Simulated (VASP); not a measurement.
# GW-BSE spectrum of MoSe2

Aim: the optical spectrum of MoSe2 with the electron-hole interaction. The cell has space group P6_3/mmc. The start is a cell from a database of measured crystal structures.

Main program and level: VASP 6.6.1; PBE, no spin polarisation; plane waves and PAW (Mo_sv_GW, Se_GW), in the first sound run; inputs show where later runs differ.

The experiments to compare with:

“Raman Scattering with infrared excitation resonant with MoSe2 indirect band gap” (2022, arxiv:2208.02505) reports for MoSe2, 2H, by FTIR transmission, Tauc procedure (commercial single crystal, 300 K): band gap (indirect gap from Tauc analysis of absorbance) 1.16 ± 0.02 eV [Tauc extrapolation of absorbance; indirect phonon-assisted edge, differs from the PL …].

The database entry behind the starting cell has ideal inner coordinates that were not refined, so it need not match the best structure at ambient conditions.

### Step 1. The structure

Symmetry: P6_3/mmc, No. 194, hexagonal system. The conventional cell has a = 3.288 Å, b = 3.288 Å, c = 12.900 Å, α = 90.00°, β = 90.00°, γ = 120.00°. Nearest to Mo lie 6 Se at 2.49 Å. Nearest to Se lie 3 Mo at 2.49 Å. Farther neighbours and most contacts between anions are not listed.

### Step 2. Ground state

The orbitals come from a self-consistent PBE run with a tight EDIFF and a narrow smearing. KPOINTS_OPT adds the bands along a path, which shows whether the mesh holds the band edges.

INCAR

```
SYSTEM = MoSe2
PREC = Accurate
ENCUT = 370
EDIFF = 1E-08
NELM = 100
ISMEAR = 0
SIGMA = 0.01
LREAL = .FALSE.
ALGO = Normal
GGA = PE
NBANDS = 32
LASPH = .TRUE.
LORBIT = 11
LWAVE = .TRUE.
LCHARG = .FALSE.
KPAR = 8
```

POSCAR

```
MoSe2
1.0
    3.2880000000      0.0000000000      0.0000000000
   -1.6440000000      2.8474915276      0.0000000000
    0.0000000000      0.0000000000     12.9000000000
Mo Se
2 4
Direct
    0.3333333333      0.6666666667      0.2500000000
    0.6666666667      0.3333333333      0.7500000000
    0.3333333333      0.6666666667      0.6250000000
    0.6666666667      0.3333333333      0.1250000000
    0.3333333333      0.6666666667      0.8750000000
    0.6666666667      0.3333333333      0.3750000000
```

KPOINTS

```
Automatic mesh
0
Gamma
6 6 2
0 0 0
```

KPOINTS_OPT

```
Line mode
12
Line-mode
Reciprocal
  0.00000000   0.00000000   0.00000000 GAMMA
  0.50000000   0.00000000   0.00000000 M

  0.50000000   0.00000000   0.00000000 M
  0.33333333   0.33333333   0.00000000 K

  0.33333333   0.33333333   0.00000000 K
  0.00000000   0.00000000   0.00000000 GAMMA

  0.00000000   0.00000000   0.00000000 GAMMA
  0.00000000   0.00000000   0.50000000 A

  0.00000000   0.00000000   0.50000000 A
  0.50000000   0.00000000   0.50000000 L

  0.50000000   0.00000000   0.50000000 L
  0.33333333   0.33333333   0.50000000 H

  0.33333333   0.33333333   0.50000000 H
  0.00000000   0.00000000   0.50000000 A

  0.50000000   0.00000000   0.50000000 L
  0.50000000   0.00000000   0.00000000 M

  0.33333333   0.33333333   0.00000000 K
  0.33333333   0.33333333   0.50000000 H
```

The projector-augmented-wave data sets are Mo_sv_GW and Se_GW (PBE family, release 64).

On the command line:

```console
$ mpirun -np 8 vasp_std
```

The log of the run:

```text
[banner, memory and clock lines left out]
running    8 mpi-ranks, on    1 nodes
 distrk:  each k-point on    1 cores,    8 groups
 distr:  one band on    1 cores,    1 groups

 POSCAR found type information on POSCAR MoSe
 POSCAR found :  2 types and       6 ions
|                                                                             |
|           W    W    AA    RRRRR   N    N  II  N    N   GGGG   !!!           |
|           W    W   A  A   R    R  NN   N  II  NN   N  G    G  !!!           |
|           W    W  A    A  R    R  N N  N  II  N N  N  G       !!!           |
|           W WW W  AAAAAA  RRRRR   N  N N  II  N  N N  G  GGG   !            |
|           WW  WW  A    A  R   R   N   NN  II  N   NN  G    G                |
|           W    W  A    A  R    R  N    N  II  N    N   GGGG   !!!           |
|                                                                             |
|     For optimal performance we recommend to set                             |
|       NCORE = 2 up to number-of-cores-per-socket                            |
|     NCORE specifies how many cores store one orbital (NPAR=cpu/NCORE).      |
|     This setting can greatly improve the performance of VASP for DFT.       |
|     The default, NCORE=1 might be grossly inefficient on modern             |
|     multi-core architectures or massively parallel machines. Do your        |
|     Unfortunately you need to use the default for GW and RPA                |
|     calculations (for HF NCORE is supported but not extensively tested      |
|     yet).                                                                   |
|                                                                             |

 LDA part: xc-table for (Slater+PW92), standard interpolation
 POSCAR, INCAR and KPOINTS ok, starting setup
 FFT: planning ... GRIDC
 FFT: planning ... GRID_SOFT
 FFT: planning ... GRID
 WAVECAR not read
 entering main loop
       N       E                     dE             d eps       ncg     rms          rms(c)
DAV:   1     0.377631196420E+03    0.37763E+03   -0.24168E+04  1040   0.120E+03
DAV:   2    -0.123053295790E+02   -0.38994E+03   -0.38118E+03  1360   0.493E+02
DAV:   3    -0.450856445170E+02   -0.32780E+02   -0.32524E+02  1248   0.127E+02
DAV:   4    -0.466333480929E+02   -0.15477E+01   -0.15422E+01  1408   0.311E+01
DAV:   5    -0.466979363698E+02   -0.64588E-01   -0.64459E-01  1408   0.534E+00    0.134E+01
DAV:   6    -0.427530098875E+02    0.39449E+01   -0.42134E+01  1536   0.430E+01    0.685E+00
DAV:   7    -0.413407347669E+02    0.14123E+01   -0.97862E+00  1584   0.212E+01    0.356E+00
DAV:   8    -0.412923474182E+02    0.48387E-01   -0.65181E-01  1264   0.484E+00    0.766E-01
DAV:   9    -0.412969712401E+02   -0.46238E-02   -0.65899E-02  1488   0.138E+00    0.354E-01
DAV:  10    -0.412957008871E+02    0.12704E-02   -0.91622E-03  1576   0.863E-01    0.114E-01
DAV:  11    -0.412956705133E+02    0.30374E-04   -0.10718E-03  1432   0.229E-01    0.402E-02
DAV:  12    -0.412956760994E+02   -0.55861E-05   -0.22772E-04  1136   0.759E-02    0.133E-02
DAV:  13    -0.412956798656E+02   -0.37662E-05   -0.65923E-05  1512   0.444E-02    0.897E-03
DAV:  14    -0.412956796819E+02    0.18368E-06   -0.11030E-05  1448   0.230E-02    0.148E-03
DAV:  15    -0.412956800662E+02   -0.38429E-06   -0.11035E-06  1168   0.525E-03    0.603E-04
DAV:  16    -0.412956801008E+02   -0.34581E-07   -0.14560E-07  1232   0.203E-03    0.208E-04
DAV:  17    -0.412956801713E+02   -0.70479E-07   -0.20198E-08   904   0.848E-04    0.126E-04
DAV:  18    -0.412956801394E+02    0.31844E-07   -0.24226E-09   768   0.463E-04    0.651E-05
DAV:  19    -0.412956801473E+02   -0.79126E-08   -0.66408E-10   784   0.231E-04
   1 F= -.41295680E+02 E0= -.41295680E+02  d E =0.000000E+00
 Start KPOINTS_OPT (optional k-point list driver)
k-point batch [1-14\108]
       N       E                     dE             ncg
DAV:   1    -0.134114883788E+04   -0.13389E+05     1064
DAV:   2    -0.688380986553E+04   -0.55427E+04     1336
DAV:   3    -0.735867178189E+04   -0.47486E+03     1264
DAV:   4    -0.738366271517E+04   -0.24991E+02     1416
DAV:   5    -0.738477208307E+04   -0.11094E+01     1504
DAV:   6    -0.738483106822E+04   -0.58985E-01     1488
DAV:   7    -0.738483773158E+04   -0.66634E-02     1456
DAV:   8    -0.738483858081E+04   -0.84922E-03     1480
DAV:   9    -0.738483868035E+04   -0.99541E-04     1232
DAV:  10    -0.738483869147E+04   -0.11117E-04     1272
DAV:  11    -0.738483869281E+04   -0.13445E-05      952
DAV:  12    -0.738483869299E+04   -0.17464E-06      792
DAV:  13    -0.738483869301E+04   -0.22422E-07      776
DAV:  14    -0.738483869301E+04   -0.36644E-08      784
[...]
k-point batch [99-108\108]
       N       E                     dE             ncg
DAV:   1     0.548858694609E+04   -0.19536E+05      744
DAV:   2     0.178161752552E+04   -0.37070E+04      952
DAV:   3     0.147909736342E+04   -0.30252E+03      864
DAV:   4     0.146137584523E+04   -0.17722E+02     1000
DAV:   5     0.146052675158E+04   -0.84909E+00     1008
DAV:   6     0.146046768588E+04   -0.59066E-01     1072
DAV:   7     0.146046350435E+04   -0.41815E-02      928
DAV:   8     0.146046305812E+04   -0.44623E-03     1064
DAV:   9     0.146046302624E+04   -0.31881E-04      848
DAV:  10     0.146046302348E+04   -0.27618E-05      840
DAV:  11     0.146046302329E+04   -0.19102E-06      536
DAV:  12     0.146046302327E+04   -0.16175E-07      560
DAV:  13     0.146046302327E+04   -0.12187E-08      520
 writing wavefunctions
```

It took 35 s on 8 MPI ranks of Intel Xeon Platinum 8559C (Emerald Rapids), shared host; peak memory 2.1 GiB; 4.5 min of CPU time.

Lines that name or quote the potential files are left out of all logs, and their timing lines are given in words.

OUTCAR, selected parts (step 2):

```text
ion  position               nearest neighbor table
   1  0.333  0.667  0.250-   4 2.49   6 2.49   4 2.49   6 2.49   4 2.49   6 2.49
   2  0.667  0.333  0.750-   3 2.49   5 2.49   3 2.49   5 2.49   3 2.49   5 2.49
   3  0.333  0.667  0.625-   2 2.49   2 2.49   2 2.49
   4  0.667  0.333  0.125-   1 2.49   1 2.49   1 2.49
   5  0.333  0.667  0.875-   2 2.49   2 2.49   2 2.49
   6  0.667  0.333  0.375-   1 2.49   1 2.49   1 2.49

  LATTYP: Found a hexagonal cell.
 ALAT       =     3.2880000000
 C/A-ratio  =     3.9233576642

 Subroutine GETGRP returns: Found 24 space group operations
 (whereof 12 operations were pure point group operations)

The static configuration has the point symmetry D_3d.
 The point group associated with its full space group is D_6h.

 Found     14 irreducible k-points:

   k-points           NKPTS =     14   k-points in BZ     NKDIM =     14   number of bands    NBANDS=     32

   dimension x,y,z NGX =    24 NGY =   24 NGZ =   84
   dimension x,y,z NGXF=    48 NGYF=   48 NGZF=  168

   ENCUT  =  370.0 eV  27.19 Ry    5.21 a.u.   5.16  5.16 20.23*2*pi/ulx,y,z

   NELECT =      52.0000    total number of electrons

 k-points in reciprocal lattice and weights: Automatic mesh
   0.00000000  0.00000000  0.00000000       0.014
   0.16666667  0.00000000  0.00000000       0.083
   0.33333333  0.00000000  0.00000000       0.083
   0.50000000 -0.00000000  0.00000000       0.042
   0.16666667  0.16666667  0.00000000       0.083
   0.33333333  0.16666667  0.00000000       0.167
   0.33333333  0.33333333  0.00000000       0.028
   0.00000000  0.00000000  0.50000000       0.014
   0.16666667  0.00000000  0.50000000       0.083
[...]
0.33333333  0.16666667  0.50000000       0.167
   0.33333333  0.33333333  0.50000000       0.028

 average (electrostatic) potential at core
       1-100.6189       2-100.6189       3 -52.0898       4 -52.0898       5 -52.0898
       6 -52.0898

 E-fermi :   6.7613

 k-point     1 :       0.0000    0.0000    0.0000
  band No.  band energies     occupation
    ...
     22       4.7088      2.00000
     23       4.7088      2.00000
     24       5.4607      2.00000
     25       5.6685      2.00000
     26       6.5468      2.00000
     27       8.9511      0.00000
     28       8.9514      0.00000
     29       9.0018      0.00000
     30       9.0039      0.00000
     31       9.2563      0.00000
    ...

 k-point     2 :       0.1667    0.0000    0.0000
  band No.  band energies     occupation
    ...
     22       4.1752      2.00000
     23       4.7367      2.00000
     24       5.4305      2.00000
     25       5.7041      2.00000
     26       5.8625      2.00000
     27       8.1426      0.00000
     28       8.3959      0.00000
     29       8.6859      0.00000
     30       8.7258      0.00000
     31       8.7547      0.00000
    ...

 k-point     3 :       0.3333    0.0000    0.0000
  band No.  band energies     occupation
    ...
     22       4.7594      2.00000
     23       4.7610      2.00000
     24       4.8712      2.00000
     25       4.8724      2.00000
     26       5.0897      2.00000
     27       7.8212      0.00000
     28       8.0215      0.00000
     29       8.1824      0.00000
     30       8.5455      0.00000
     31       8.8529      0.00000
    ...

  Total        4.6522158      4.6522158      8.8661682      0.0000000     -0.0000000      0.0000000
  in kB       61.7143954     61.7143954    117.6149664      0.0000000     -0.0000000      0.0000000
  external PRESSURE =      80.3479191 kB  Pullay stress =       0.0000000 kB

  energy-cutoff  :      370.00
  volume of cell :      120.78
      direct lattice vectors                 reciprocal lattice vectors
     3.288000000  0.000000000  0.000000000     0.304136253  0.175593148  0.000000000
    -1.644000000  2.847491528  0.000000000     0.000000000  0.351186295  0.000000000
     0.000000000  0.000000000 12.900000000     0.000000000  0.000000000  0.077519380

 POSITION                                       TOTAL-FORCE (eV/Angst)
 -----------------------------------------------------------------------------------
     -0.00000      1.89833      3.22500        -0.000000     -0.000000      0.000000
      1.64400      0.94916      9.67500         0.000000      0.000000      0.000000
     -0.00000      1.89833      8.06250        -0.000000      0.000000     -1.147369
      1.64400      0.94916      1.61250        -0.000000     -0.000000     -1.147369
     -0.00000      1.89833     11.28750        -0.000000      0.000000      1.147369
      1.64400      0.94916      4.83750        -0.000000     -0.000000      1.147369
 -----------------------------------------------------------------------------------
    total drift:                               -0.000000      0.000000     -0.000000

  FREE ENERGIE OF THE ION-ELECTRON SYSTEM (eV)
  ---------------------------------------------------
  free  energy   TOTEN  =       -41.2956801473 eV

  energy  without entropy=      -41.2956801473  energy(sigma->0) =      -41.29568015

 total charge
# of ion       s       p       d       f       tot
--------------------------------------------------
    1        2.105   6.030   3.117   0.023  11.275
    2        2.105   6.030   3.117   0.023  11.275
    3        1.469   2.315   0.071   0.000   3.855
    4        1.469   2.315   0.071   0.000   3.855
    5        1.469   2.315   0.071   0.000   3.855
    6        1.469   2.315   0.071   0.000   3.855
--------------------------------------------------
tot         10.086  21.319   6.518   0.047  37.970

[... 3 further parts left out ...]
```

Numbers from this step:

```yaml
free_energy_toten: -41.30 eV
fermi_energy: 6.761 eV
pressure: 8.035 GPa
least_gap_on_mesh_and_path: 0.8498 eV
least_direct_gap_on_mesh_and_path: 1.374 eV
```

The highest empty bands on the path are converged less tightly, to about 0.1 eV. The electronic bands at the labelled points (eV, zero at the valence-band top; v1 is the highest filled band, c1 the lowest empty one):

| point | v4 | v3 | v2 | v1 | c1 | c2 | c3 | c4 |
| --- | --- | --- | --- | --- | --- | --- | --- | --- |
| Γ | -1.84 | -1.09 | -0.88 | 0.00 | 2.40 | 2.41 | 2.46 | 2.49 |
| 0.45 of the way | -2.00 | -1.27 | -1.19 | -1.13 | 1.25 | 1.84 | 1.88 | 2.06 |
| M | -1.41 | -1.33 | -1.22 | -1.21 | 1.36 | 1.41 | 1.73 | 1.99 |
| 0.45 of the way | -2.51 | -2.12 | -0.97 | -0.79 | 1.29 | 1.40 | 1.98 | 2.18 |
| K | -2.46 | -2.46 | -0.67 | -0.49 | 0.88 | 0.88 | 1.76 | 2.67 |
| 0.55 of the way | -1.54 | -1.30 | -1.26 | -1.15 | 0.97 | 1.62 | 1.70 | 1.70 |
| Γ | -1.84 | -1.09 | -0.88 | 0.00 | 2.40 | 2.41 | 2.46 | 2.46 |
| 0.45 of the way | -1.84 | -1.58 | -0.53 | -0.04 | 2.41 | 2.41 | 2.45 | 2.45 |
| A | -1.86 | -1.86 | -0.20 | -0.20 | 2.42 | 2.42 | 2.42 | 2.43 |
| 0.45 of the way | -1.74 | -1.74 | -1.12 | -1.12 | 1.55 | 1.55 | 1.94 | 1.94 |
| L | -1.31 | -1.31 | -1.26 | -1.26 | 1.38 | 1.38 | 1.87 | 1.87 |
| 0.55 of the way | -2.39 | -2.39 | -0.83 | -0.83 | 1.27 | 1.27 | 2.17 | 2.17 |
| H | -2.60 | -2.60 | -0.59 | -0.59 | 0.88 | 0.88 | 2.21 | 2.21 |
| 0.45 of the way | -1.58 | -1.58 | -1.30 | -1.30 | 1.17 | 1.17 | 1.74 | 1.74 |
| A | -1.86 | -1.86 | -0.20 | -0.20 | 2.42 | 2.42 | 2.43 | 2.45 |
| jump to L | -1.31 | -1.31 | -1.26 | -1.26 | 1.38 | 1.38 | 1.87 | 1.87 |
| 0.55 of the way | -1.38 | -1.31 | -1.23 | -1.23 | 1.37 | 1.40 | 1.77 | 1.96 |
| M | -1.41 | -1.33 | -1.22 | -1.21 | 1.36 | 1.41 | 1.73 | 1.99 |
| jump to K | -2.46 | -2.46 | -0.67 | -0.49 | 0.88 | 0.88 | 1.76 | 2.67 |
| 0.55 of the way | -2.54 | -2.54 | -0.64 | -0.53 | 0.88 | 0.88 | 1.91 | 2.55 |
| H | -2.60 | -2.60 | -0.59 | -0.59 | 0.88 | 0.88 | 2.21 | 2.21 |

Of the projections kept (Mo, Se), the largest for each band there; the rest of the weight can lie on other orbitals:

| point | v4 | v3 | v2 | v1 | c1 | c2 | c3 | c4 |
| --- | --- | --- | --- | --- | --- | --- | --- | --- |
| Γ | Mo 0.61 | Mo 0.82 | Se 0.95 | Mo 0.69 | Se 0.62 | Se 0.62 | Se 0.64 | Se 0.64 |
| M | Se 0.85 | Mo 0.59 | Mo 0.69 | Se 0.83 | Mo 0.94 | Mo 0.93 | Mo 0.91 | Mo 0.90 |
| K | Se 0.67 | Se 0.67 | Mo 0.84 | Mo 0.81 | Mo 0.91 | Mo 0.91 | Mo 0.73 | Mo 0.79 |
| Γ | Mo 0.61 | Mo 0.82 | Se 0.95 | Mo 0.69 | Se 0.62 | Se 0.62 | Se 0.64 | Se 0.64 |
| A | Mo 0.61 | Mo 0.61 | Mo 0.61 | Mo 0.61 | Se 0.63 | Se 0.63 | Se 0.63 | Se 0.63 |
| L | Se 0.84 | Se 0.84 | Mo 0.64 | Mo 0.64 | Mo 0.94 | Mo 0.94 | Mo 0.90 | Mo 0.90 |

The cell has a gap of 0.850 eV on mesh and path and a pressure of +8.0 GPa, which holds the misfit of the given cell and coordinates with this functional, and any error of cutoff, mesh and data sets. Spin-orbit coupling is left out, which can shift or reorder these edges. Forces of up to 1.1 eV/Å remain in these settings.

[end of part 1 of 3]

[Lines on the potential files, build, host, timing and source positions are cut from VASP's logs without a mark.]

[Logs are printed without paths, hosts, clocks, repeated set-up lines and the standing remarks that a program may print on its own settings, such as how far it seeks lower states.]

[Hosts, paths, dates, database ids (printed as entryN), source tags and the programs' standing remarks are cut or masked in the printed files.]

[Pressures printed for these runs are not shown converged in the cutoff: they can be off by several GPa and have the wrong sign.]

[In band tables of VASP the shares of atoms and orbitals are scaled to a sum of 1 inside the atoms' spheres.]
